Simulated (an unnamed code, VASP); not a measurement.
**Cross-check of SiC (Moissanite 3C) between VASP and the unnamed code**

One calculation is typed for both programs; each brings its own data sets. How far apart do they land? The cell is taken from a series of runs on this material, whose earlier steps may have relaxed, scaled, displaced or heated it; both programs get it as it stands.

Method: plane waves, with VASP 6.6.1 beside it; PBE, in the unnamed code.

### Step 1. The structure

It takes space group Imm2 (No. 44, orthorhombic). The conventional cell has a = 3.099 Å, b = 3.128 Å, c = 4.364 Å, α = 90.00°, β = 90.00°, γ = 90.00°. C has 4 Si at 1.90 Å nearest. Si has 4 C at 1.90 Å nearest. Farther neighbours are not listed.

Structure file:

```cif
data_structure
_symmetry_space_group_name_H-M 'P 1'
_symmetry_Int_Tables_number 1
_cell_length_a 3.0997
_cell_length_b 3.0997
_cell_length_c 3.1279
_cell_angle_alpha 59.699
_cell_angle_beta 59.699
_cell_angle_gamma 59.978
_cell_volume 21.15
loop_
_atom_site_label
_atom_site_type_symbol
_atom_site_fract_x
_atom_site_fract_y
_atom_site_fract_z
_atom_site_occupancy
C1 C 0.75043 0.75043 0.74957 1
Si2 Si 0.99957 0.99957 0.00043 1
```

### Step 2. VASP: zone-centre phonons, PBE, pair 1

Second derivatives magnify differences that forces hide, and they need a tight electronic threshold.

Lines of VASP's logs that name or quote its potential files are left out.

INCAR

```
SYSTEM = SiC
PREC = Accurate
ENCUT = 600
EDIFF = 1E-08
NELM = 120
ISMEAR = 0
SIGMA = 0.01
LREAL = .FALSE.
ALGO = Normal
GGA = PE
NBANDS = 10
LORBIT = 11
LWAVE = .FALSE.
LCHARG = .FALSE.
ISIF = 2
IBRION = 8
LASPH = .TRUE.
GGA_COMPAT = .FALSE.
EFERMI = MIDGAP
KPAR = 2
```

POSCAR

```
SiC
1.0
    0.0103318621      2.2014230773      2.1821470630
    2.2014230773      0.0103318621      2.1821470630
    2.2117549394      2.2117549394      0.0000000000
C Si
1 1
Direct
    0.7504260756      0.7504260756      0.7495739244
    0.9995739244      0.9995739244      0.0004260756
```

KPOINTS

```
Automatic mesh
0
Gamma
12 12 12
0 0 0
```

Potentials, in the order of the species: C and Si (PBE family, release 64).

The run is started by

```console
> mpirun -np 2 vasp_std
```

Numbers of over 12 decimals in the logs are rounded to 6 here.

The program printed:

```text
[banner, memory and clock lines left out]
running    2 mpi-ranks, on    1 nodes
 distrk:  each k-point on    1 cores,    2 groups
 distr:  one band on    1 cores,    1 groups

 POSCAR found type information on POSCAR C Si
 POSCAR found :  2 types and       2 ions
 LDA part: xc-table for (Slater+PW92), standard interpolation
 POSCAR, INCAR and KPOINTS ok, starting setup
 FFT: planning ... GRIDC
 FFT: planning ... GRID_SOFT
 FFT: planning ... GRID
 WAVECAR not read
 entering main loop
       N       E                     dE             d eps       ncg     rms          rms(c)
DAV:   1     0.568554662624E+01    0.56855E+01   -0.43242E+03  5826   0.762E+02
DAV:   2    -0.161388130948E+02   -0.21824E+02   -0.20587E+02  7216   0.117E+02
DAV:   3    -0.168506267378E+02   -0.71181E+00   -0.71039E+00  6730   0.187E+01
DAV:   4    -0.168536347623E+02   -0.30080E-02   -0.30077E-02  6422   0.148E+00
DAV:   5    -0.168536492121E+02   -0.14450E-04   -0.14450E-04  6514   0.972E-02    0.858E+00
DAV:   6    -0.151107037274E+02    0.17429E+01   -0.67194E+00  5858   0.124E+01    0.376E+00
DAV:   7    -0.150666852704E+02    0.44018E-01   -0.34654E-01  6652   0.367E+00    0.173E+00
DAV:   8    -0.150591348071E+02    0.75505E-02   -0.20240E-02  5818   0.103E+00    0.164E-01
DAV:   9    -0.150592749010E+02   -0.14009E-03   -0.15103E-03  7494   0.236E-01    0.111E-01
DAV:  10    -0.150593858143E+02   -0.11091E-03   -0.22124E-04  6224   0.987E-02    0.247E-02
DAV:  11    -0.150593882624E+02   -0.24481E-05   -0.40811E-05  6436   0.354E-02    0.601E-03
DAV:  12    -0.150593886380E+02   -0.37559E-06   -0.16075E-06  6008   0.866E-03    0.991E-04
DAV:  13    -0.150593886935E+02   -0.55493E-07   -0.89128E-08  6284   0.230E-03    0.107E-03
DAV:  14    -0.150593886947E+02   -0.12279E-08   -0.42801E-09  3200   0.464E-04
   1 F= -.15059389E+02 E0= -.15059389E+02  d E =0.000000E+00
 Linear response reoptimize wavefunctions to high precision
DAV:   1    -0.150593886896E+02    0.50849E-08   -0.14479E-09  6756   0.234E-04
DAV:   2    -0.150593886896E+02   -0.12164E-10   -0.18888E-11  2910   0.366E-05
 Linear response DOF=           4
 Linear response progress:
  Degree of freedom:   1/  4
       N       E                     dE             d eps       ncg     rms          rms(c)
RMM:   1    -0.125619147359E+00   -0.12562E+00    0.67423E-02 38919   0.206E+00
RMM:   2    -0.123117174744E+00    0.25020E-02   -0.23602E-03 26601   0.394E-01    0.192E-01
RMM:   3    -0.123324976911E+00   -0.20780E-03   -0.66329E-04 26279   0.162E-01    0.961E-02
RMM:   4    -0.124414091034E+00   -0.10891E-02   -0.52041E-04 26230   0.138E-01    0.193E-02
RMM:   5    -0.124400732754E+00    0.13358E-04   -0.79131E-06 28018   0.229E-02    0.178E-03
RMM:   6    -0.124407057166E+00   -0.63244E-05   -0.97000E-08 29096   0.236E-03    0.972E-04
RMM:   7    -0.124401987494E+00    0.50697E-05   -0.18722E-08 28591   0.879E-04    0.741E-05
RMM:   8    -0.124402907221E+00   -0.91973E-06   -0.63393E-09 29894   0.129E-04    0.338E-05
RMM:   9    -0.124402853067E+00    0.54154E-07   -0.51452E-09 29581   0.606E-05    0.487E-06
RMM:  10    -0.124402831617E+00    0.21450E-07   -0.50187E-09 30957   0.124E-05    0.294E-06
RMM:  11    -0.124402843690E+00   -0.12074E-07   -0.10062E-09 26250   0.116E-05    0.251E-07
RMM:  12    -0.124402842416E+00    0.12740E-08   -0.86495E-09 18969   0.699E-06    0.677E-08
 first order change of Fermi-energy   0.67658E-04
 force on displaced ion       1 direction 1 : -18.294   0.284   0.001
 Linear response progress:
  Degree of freedom:   2/  4
       N       E                     dE             d eps       ncg     rms          rms(c)
RMM:   1    -0.125587127821E+00   -0.12559E+00    0.65757E-02 12302   0.205E+00
RMM:   2    -0.123164044224E+00    0.24231E-02   -0.23238E-03  8576   0.390E-01    0.190E-01
RMM:   3    -0.123380424423E+00   -0.21638E-03   -0.64957E-04  8411   0.161E-01    0.955E-02
RMM:   4    -0.124468044937E+00   -0.10876E-02   -0.50650E-04  8366   0.137E-01    0.193E-02
RMM:   5    -0.124458399798E+00    0.96451E-05   -0.80007E-06  8966   0.228E-02    0.175E-03
RMM:   6    -0.124463983628E+00   -0.55838E-05   -0.90579E-08  9276   0.232E-03    0.954E-04
RMM:   7    -0.124459178133E+00    0.48055E-05   -0.17302E-08  9153   0.849E-04    0.960E-05
RMM:   8    -0.124459892999E+00   -0.71487E-06   -0.13327E-09  9562   0.146E-04    0.330E-05
RMM:   9    -0.124459741489E+00    0.15151E-06   -0.58215E-10  9505   0.534E-05    0.667E-06
RMM:  10    -0.124459806726E+00   -0.65237E-07   -0.19273E-09  9748   0.195E-05    0.304E-06
RMM:  11    -0.124459816299E+00   -0.95728E-08   -0.37318E-09  8783   0.129E-05    0.465E-07
 first order change of Fermi-energy  -0.10076E+00
 force on displaced ion       1 direction 3 :  -0.000  -0.000 -18.238
 Linear response progress:
  Degree of freedom:   3/  4
       N       E                     dE             d eps       ncg     rms          rms(c)
RMM:   1    -0.160405891915E-01   -0.16041E-01   -0.56749E-03 42511   0.862E-01
RMM:   2    -0.139630093507E-01    0.20776E-02   -0.59645E-04 26708   0.195E-01    0.122E-01
RMM:   3    -0.138669964713E-01    0.96013E-04   -0.43582E-05 27309   0.477E-02    0.707E-02
RMM:   4    -0.139019221230E-01   -0.34926E-04   -0.51330E-05 27249   0.527E-02    0.862E-03
RMM:   5    -0.138792971754E-01    0.22625E-04   -0.21589E-06 28072   0.110E-02    0.180E-03
RMM:   6    -0.138748592211E-01    0.44380E-05   -0.80678E-08 28548   0.147E-03    0.728E-04
RMM:   7    -0.138732246360E-01    0.16346E-05   -0.26636E-08 28696   0.407E-04    0.101E-04
RMM:   8    -0.138732784854E-01   -0.53849E-07   -0.54310E-09 29187   0.981E-05    0.164E-05
RMM:   9    -0.138733041963E-01   -0.25711E-07   -0.68462E-09 29900   0.319E-05    0.995E-06
RMM:  10    -0.138732780623E-01    0.26134E-07   -0.16674E-08 29827   0.937E-06    0.822E-07
RMM:  11    -0.138732767846E-01    0.12777E-08   -0.66502E-09 22835   0.399E-06    0.235E-07
 first order change of Fermi-energy   0.11655E-04
 force on displaced ion       2 direction 1 : -18.294   0.283   0.000
 Linear response progress:
  Degree of freedom:   4/  4
       N       E                     dE             d eps       ncg     rms          rms(c)
RMM:   1    -0.156793929376E-01   -0.15679E-01   -0.43722E-03 13300   0.852E-01
RMM:   2    -0.138666155410E-01    0.18128E-02   -0.58108E-04  8616   0.189E-01    0.121E-01
RMM:   3    -0.137646086613E-01    0.10201E-03   -0.45877E-05  8753   0.471E-02    0.702E-02
RMM:   4    -0.137916129636E-01   -0.27004E-04   -0.52496E-05  8745   0.523E-02    0.853E-03
RMM:   5    -0.137700851326E-01    0.21528E-04   -0.24832E-06  8981   0.105E-02    0.193E-03
RMM:   6    -0.137648324642E-01    0.52527E-05   -0.18890E-07  9114   0.173E-03    0.867E-04
RMM:   7    -0.137629869616E-01    0.18455E-05   -0.53775E-08  9120   0.491E-04    0.170E-04
RMM:   8    -0.137626292598E-01    0.35770E-06   -0.11010E-08  9297   0.153E-04    0.322E-05
RMM:   9    -0.137626967346E-01   -0.67475E-07   -0.18498E-09  9377   0.514E-05    0.717E-06
RMM:  10    -0.137626716993E-01    0.25035E-07   -0.16385E-09  9731   0.104E-05    0.268E-06
RMM:  11    -0.137626709410E-01    0.75834E-09   -0.23278E-09  8461   0.637E-06    0.342E-07
 first order change of Fermi-energy   0.10160E+00
 force on displaced ion       2 direction 3 :  -0.000  -0.000 -18.240
 Linear response finished
```

OUTCAR, selected parts (step 2):

```text
ion  position               nearest neighbor table
   1  0.750  0.750  0.750-   2 1.90   2 1.90   2 1.90   2 1.90
   2  1.000  1.000  0.000-   1 1.90   1 1.90   1 1.90   1 1.90

  LATTYP: Found a body centered orthorhombic cell.
 ALAT       =     3.0986709129
 B/A-ratio  =     1.0094307914
 C/A-ratio  =     1.4084406665

 Subroutine GETGRP returns: Found  4 space group operations
 (whereof  4 operations were pure point group operations)

The static configuration has the point symmetry C_2v.

 Found    280 irreducible k-points:

   k-points           NKPTS =    280   k-points in BZ     NKDIM =    280   number of bands    NBANDS=     10

   dimension x,y,z NGX =    28 NGY =   28 NGZ =   28
   dimension x,y,z NGXF=    56 NGYF=   56 NGZF=   56

   ENCUT  =  600.0 eV  44.10 Ry    6.64 a.u.   6.19  6.19  6.25*2*pi/ulx,y,z

   NELECT =       8.0000    total number of electrons

 k-points in reciprocal lattice and weights: Automatic mesh
   0.00000000  0.00000000  0.00000000       0.001
   0.08333333  0.00000000  0.00000000       0.002
   0.16666667 -0.00000000  0.00000000       0.002
   0.25000000  0.00000000  0.00000000       0.002
   0.33333333  0.00000000  0.00000000       0.002
   0.41666667  0.00000000  0.00000000       0.002
   0.50000000  0.00000000  0.00000000       0.001
   0.08333333  0.08333333  0.00000000       0.001
   0.16666667  0.08333333  0.00000000       0.002
[...]
0.25000000  0.25000000  0.50000000       0.001
  -0.25000000  0.25000000  0.50000000       0.001

 average (electrostatic) potential at core
       1 -45.0959       2 -80.6752

  Total       -0.3131979     -0.3131979     -0.0235156     -0.2914767      0.0000000      0.0000000
  in kB      -23.7256380    -23.7256380     -1.7813755    -22.0801939      0.0000000      0.0000000
  external PRESSURE =     -16.4108839 kB  Pullay stress =       0.0000000 kB

  energy-cutoff  :      600.00
  volume of cell :       21.15
      direct lattice vectors                 reciprocal lattice vectors
     0.010331862  2.201423077  2.182147063    -0.228196798  0.228196798  0.229132128
     2.201423077  0.010331862  2.182147063     0.228196798 -0.228196798  0.229132128
     2.211754939  2.211754939  0.000000000     0.226064828  0.226064828 -0.229132128

 POSITION                                       TOTAL-FORCE (eV/Angst)
 -----------------------------------------------------------------------------------
      3.31763      3.31763      3.27508         0.000000      0.000000     -0.000229
      2.21175      2.21175      4.36243        -0.000000     -0.000000      0.000229
 -----------------------------------------------------------------------------------
    total drift:                                0.000000      0.000000     -0.000025

 Eigenvectors and eigenvalues of the dynamical matrix
 ----------------------------------------------------

   1 f  =   23.231008 THz   145.964727 2PiTHz  774.903012 cm-1    96.075685 meV
             X         Y         Z           dx          dy          dz
      3.317632  3.317632  3.275080    -0.591794    0.591794   -0.000000
      2.211755  2.211755  4.362435     0.387014   -0.387014   -0.000000

   2 f  =   23.018064 THz   144.626761 2PiTHz  767.799967 cm-1    95.195020 meV
             X         Y         Z           dx          dy          dz
      3.317632  3.317632  3.275080     0.000000    0.000000    0.836912
      2.211755  2.211755  4.362435     0.000000    0.000000   -0.547337

   3 f  =   22.873548 THz   143.718743 2PiTHz  762.979448 cm-1    94.597353 meV
             X         Y         Z           dx          dy          dz
      3.317632  3.317632  3.275080    -0.591789   -0.591789   -0.000000
      2.211755  2.211755  4.362435     0.387021    0.387021   -0.000000

   4 f/i=    0.000097 THz     0.000612 2PiTHz    0.003249 cm-1     0.000403 meV
             X         Y         Z           dx          dy          dz
      3.317632  3.317632  3.275080     0.387014   -0.387014   -0.000000
      2.211755  2.211755  4.362435     0.591794   -0.591794   -0.000000

   5 f/i=    0.000372 THz     0.002337 2PiTHz    0.012408 cm-1     0.001538 meV
             X         Y         Z           dx          dy          dz
      3.317632  3.317632  3.275080    -0.387021   -0.387021   -0.000000
      2.211755  2.211755  4.362435    -0.591789   -0.591789   -0.000000

   6 f/i=    0.000540 THz     0.003391 2PiTHz    0.018004 cm-1     0.002232 meV
             X         Y         Z           dx          dy          dz
      3.317632  3.317632  3.275080    -0.000000   -0.000000    0.547337
      2.211755  2.211755  4.362435    -0.000000   -0.000000    0.836912

 ELASTIC MODULI CONTR FROM IONIC RELAXATION (kBar)
 Direction    XX          YY          ZZ          XY          YZ          ZX
 --------------------------------------------------------------------------------
 XX          -0.4274     -0.4274     -0.5507      9.2118      0.0000      0.0000
 YY          -0.4274     -0.4274     -0.5507      9.2118      0.0000      0.0000
 ZZ          -0.5507     -0.5507     -0.7094     11.8677      0.0000      0.0000
 XY           9.2118      9.2118     11.8677   -198.5279     -0.0000     -0.0000
 YZ           0.0000      0.0000      0.0000     -0.0000   -195.9384     20.1771
 ZX           0.0000      0.0000      0.0000     -0.0000     20.1771   -191.2087
 --------------------------------------------------------------------------------
```

### Step 3. The unnamed code: zone-centre phonons, PBE, pair 1

The unnamed code runs on its PAW soft_1 files.

The same cell, functional and mesh now go to the unnamed code, which takes its cutoff from its data sets.

input.yaml

```yaml
crystal:
  lattice:
    - [0.0103318621, 2.2014230773, 2.182147063]
    - [2.2014230773, 0.0103318621, 2.182147063]
    - [2.2117549394, 2.2117549394, 0.0]
  atoms:
    - { symbol: C, position: [0.7504260756, 0.7504260756, 0.7495739244] }
    - { symbol: Si, position: [-0.0004260756, -0.0004260756, 0.0004260756] }
kpoints:
  mp_grid: { grid: [12, 12, 12] }
hamiltonian:
  xc: pbe
  pseudopotentials: { kind: paw, paw: { folder: soft_1 } }
scf:
  occupations: { method: fixed }
output:
  eigenvalues: true
phonons:
  method: dfpt
```

The run is started by

```console
> dft run input.yaml --threads 4 --pin off --max-ram 10240MiB --backend cpu --events-out ev --progress --plain --runs-dir out
```

The program printed:

```text
zone centre: on kpoints.mp_grid the ground state, and the responses unless they are solved on pairs of k-points, stand on 476 of the mesh's 1728 k-points, reduced under 2 symmetry operations, with k and −k counted as one. Each operation leaves every solved displacement unchanged or reverses it
Engine: dft, aarch64-unknown-linux-gnu
Pseudopotentials: kind: paw
Pseudopotential: C, paw, valence charge 4, recommended cutoff 420 eV (normal), soft_1/C.paw
Pseudopotential: Si, paw, valence charge 4, recommended cutoff 420 eV (normal), soft_1/Si.paw
Functional definition: PBE
  parameter kappa = 0.804
  parameter beta = 0.066725
  exchange = pbe_x(kappa = kappa, mu = beta*pi^2/3)
  correlation = pbe_c(beta = beta)
Crystal: 2 atoms, lattice volume = 21.150 Å³
Basis set: ecut = 420 eV, 411 PW (Γ), exchange–correlation on 48×48×48 points (8 copies of the dense FFT grid, shifted against one another)
Bands: 8, of which v1, the nominal top of the filled ones, is band 4 counted from 1 (3 counted from 0)
Symmetry: 4 space group operations
k-points: 476 of 1728 (irreducible under 2 space group operations, time reversal used)
Non-local potential: C, projectors of the file, l = 0: 2, l = 1: 2, l = 2: 1
Non-local potential: Si, projectors of the file, l = 0: 2, l = 1: 2, l = 2: 1
PAW form: soft (Blöchl's): semilocal exchange-correlation on the pseudo side does not see the compensation charge
PAW one-centre angular grid: C, 110 points (default); XC on 64 Gauss nodes
PAW one-centre angular grid: Si, 110 points (default); XC on 64 Gauss nodes
Initial density: superposition of atomic densities (chi_scale 0.1, normalization cell, long waves kept (reshape's long-wave potential 0.00 eV rms))
Initial wavefunctions: pseudopotential atomic-orbital guess
Functional: x = pbe(κ = 0.804, μ = 0.219515), c = pbe(β = 0.066725)
SCF iter   1: F=—  HF=-888.597613 eV  |F-HF|=—  |Δ(HF+E_count)|=         —  Δρ=1.34e-1  dr2=4.71e0  ethr=3.10e-3  ⟨swp⟩=4.6  Hψ=26458  notcnv=0  defer=475
preconditioner: auto → none  [insulator: Δε(μ)=3.157 eV  Ē_g=14.516 eV  n_scr=0 (ndim 8)  ℏωp=22.8 eV  f_vac=0.000  ε∞_Penn≈3.5]
SCF iter   2: F=—  HF=-887.244119 eV  |F-HF|=—  |Δ(HF+E_count)|=    1.35e0  Δρ=4.99e-2  dr2=3.38e-1  ethr=3.10e-3  ⟨swp⟩=3.0  Hψ=12199  notcnv=0  defer=917
SCF iter   3: F=—  HF=-887.161964 eV  |F-HF|=—  |Δ(HF+E_count)|=   8.22e-2  Δρ=1.97e-2  dr2=4.30e-2  ethr=3.10e-3  ⟨swp⟩=2.3  Hψ=6894  notcnv=0  defer=922
SCF iter   4: F=—  HF=-887.159921 eV  |F-HF|=—  |Δ(HF+E_count)|=   2.04e-3  Δρ=1.32e-3  dr2=2.53e-4  ethr=5.38e-4  ⟨swp⟩=2.0  Hψ=4762  notcnv=0  defer=950
SCF iter   5: F=—  HF=-887.160045 eV  |F-HF|=—  |Δ(HF+E_count)|=   1.24e-4  Δρ=2.34e-4  dr2=3.86e-6  ethr=3.16e-6  ⟨swp⟩=2.4  Hψ=6568  notcnv=0  defer=947
SCF iter   6: F=—  HF=-887.160052 eV  |F-HF|=—  |Δ(HF+E_count)|=   6.43e-6  Δρ=6.54e-5  dr2=4.60e-7  ethr=4.82e-8  ⟨swp⟩=2.0  Hψ=5712  notcnv=0  defer=54
SCF iter   7: F=—  HF=-887.160051 eV  |F-HF|=—  |Δ(HF+E_count)|=   3.60e-7  Δρ=1.12e-5  dr2=1.32e-8  ethr=5.75e-9  ⟨swp⟩=2.0  Hψ=5258  notcnv=0  defer=2
SCF iter   8: F=-887.160051 eV  HF=-887.160051 eV  |F-HF|=4.42e-11  |Δ(HF+E_count)|=   2.51e-9  Δρ=7.91e-7  dr2=9.62e-11  ethr=1.25e-12  ⟨swp⟩=6.6  Hψ=28236  notcnv=0
SCF 1 converged in 8 iterations: F = -887.160051 eV  dr2 = 9.62e-11
  greatest PAW one-centre occupation: 0.645 electrons in one spin orbital (limit 2), on the C atom at site 0 (counted from 0), in its partial waves of l = 0
DFPT response loops at Γ: preconditioner auto → none (the input reference at scf.mixing.eps_inf says where Resta's filter doesn't serve); β = 0.50; Broyden in place of MSR1
SCF converged after 8 iterations
Free energy (F): -887.160051 eV
Harris-Foulkes:  -887.160051 eV  (|F-HF|=4.42e-11)
Internal energy: -887.160051 eV  (E = F + TS)
E sigma→0 (E₀):  -887.160051 eV
Fermi energy:    9.246265 eV
--- Per-component energies (eV) ---
  E_band       = 26.949227
  E_kinetic    = 132.192974
  E_local      = -96.808890  (includes V_loc(G=0)·N_el)
  E_nonlocal   = 44.941317
  E_hartree    = 32.046778
  E_xc         = -105.275256
  E_vxc        = -108.184485  (∫ρ·V_xc dr)
  E_paw        = -611.541766  (= ΣΔE_a)
  E_vpaw       = -9.285274  (= ΣTr[D̂ρ^β])
  E_aug_tail   = 0.000053  (compensation charges beyond the density's cutoff)
  E_ewald      = -282.715261
  E_smearing   = -0.000000  (= −TS)
  E_closure    = -0.000000  (closes the sum)
  Σ components = -887.160051   (vs F -887.160051, Δ=0.00e0)
--- Band table (eV; the first three rows and the last of 476) ---
  k-point 0: bands = ["-6.0289", "9.1472", "9.2306", "9.2463", "15.1405", "16.2756", "16.3660", "16.4692"]
  k-point 1: bands = ["-5.8964", "8.4449", "9.1265", "9.1340", "15.4494", "16.4074", "16.5137", "16.6348"]
  k-point 2: bands = ["-5.5031", "6.8098", "8.8942", "8.9041", "15.3914", "16.8420", "16.9493", "17.2917"]
  k-point 475: bands = ["-1.0702", "1.5480", "5.9198", "6.0790", "10.5313", "13.3638", "22.9292", "22.9538"]
--- Phonons (Γ-DFPT): 4 representative perturbations + reference, on 476 of 1728 k-points (Σ response iterations 12) ---
  k mesh reduced under 2 symmetry operations, with k and −k counted as one. Each operation leaves every solved displacement unchanged or reverses it
  ASR residual: 2.041e-4 → 0.000e0 eV/Å²; symmetrization residual: 5.097e-7 eV/Å²
  ASR residual per site (eV/Å²): 3.87e-5 2.04e-4
  Γ frequencies (cm⁻¹): 0.00 0.00 0.00 763.11 767.93 775.02
  non-analytic LO–TO correction: not included (Born effective charges unavailable; polar crystals: no LO–TO splitting at Γ)
```

It took 7 s on 4 threads of Arm Neoverse V2, shared host; peak memory 0.49 GiB.

### Step 4. Comparison

Known differences besides the potentials themselves: fixed occupations in the unnamed code, narrow Gaussian smearing in VASP; the cutoff is 420 eV in the unnamed code and 600 eV in VASP. Total energies have different zeros and are not compared.

Compared:

| quantity | unnamed code | VASP | difference |
| --- | --- | --- | --- |
| optical mode 1 (cm⁻¹) | 763.1 | 763.0 | +0.02 % |
| optical mode 2 (cm⁻¹) | 767.9 | 767.8 | +0.02 % |
| optical mode 3 (cm⁻¹) | 775.0 | 774.9 | +0.02 % |

Modes are paired by rising frequency, not by their patterns, so a pair may set unlike modes beside each other; they are those without the splitting of longitudinal modes.

(Part 1 of 2 ends here.)

[Lines on the potential files, build, host, timing and source positions are cut from VASP's logs without a mark.]

[Logs are printed without paths, hosts, clocks, repeated set-up lines and the standing remarks that a program may print on its own settings, such as how far it seeks lower states.]

[Hosts, paths, dates, database ids (printed as entryN), source tags and the programs' standing remarks are cut or masked in the printed files.]

[VASP runs that did not converge can be left out without a line of their own.]
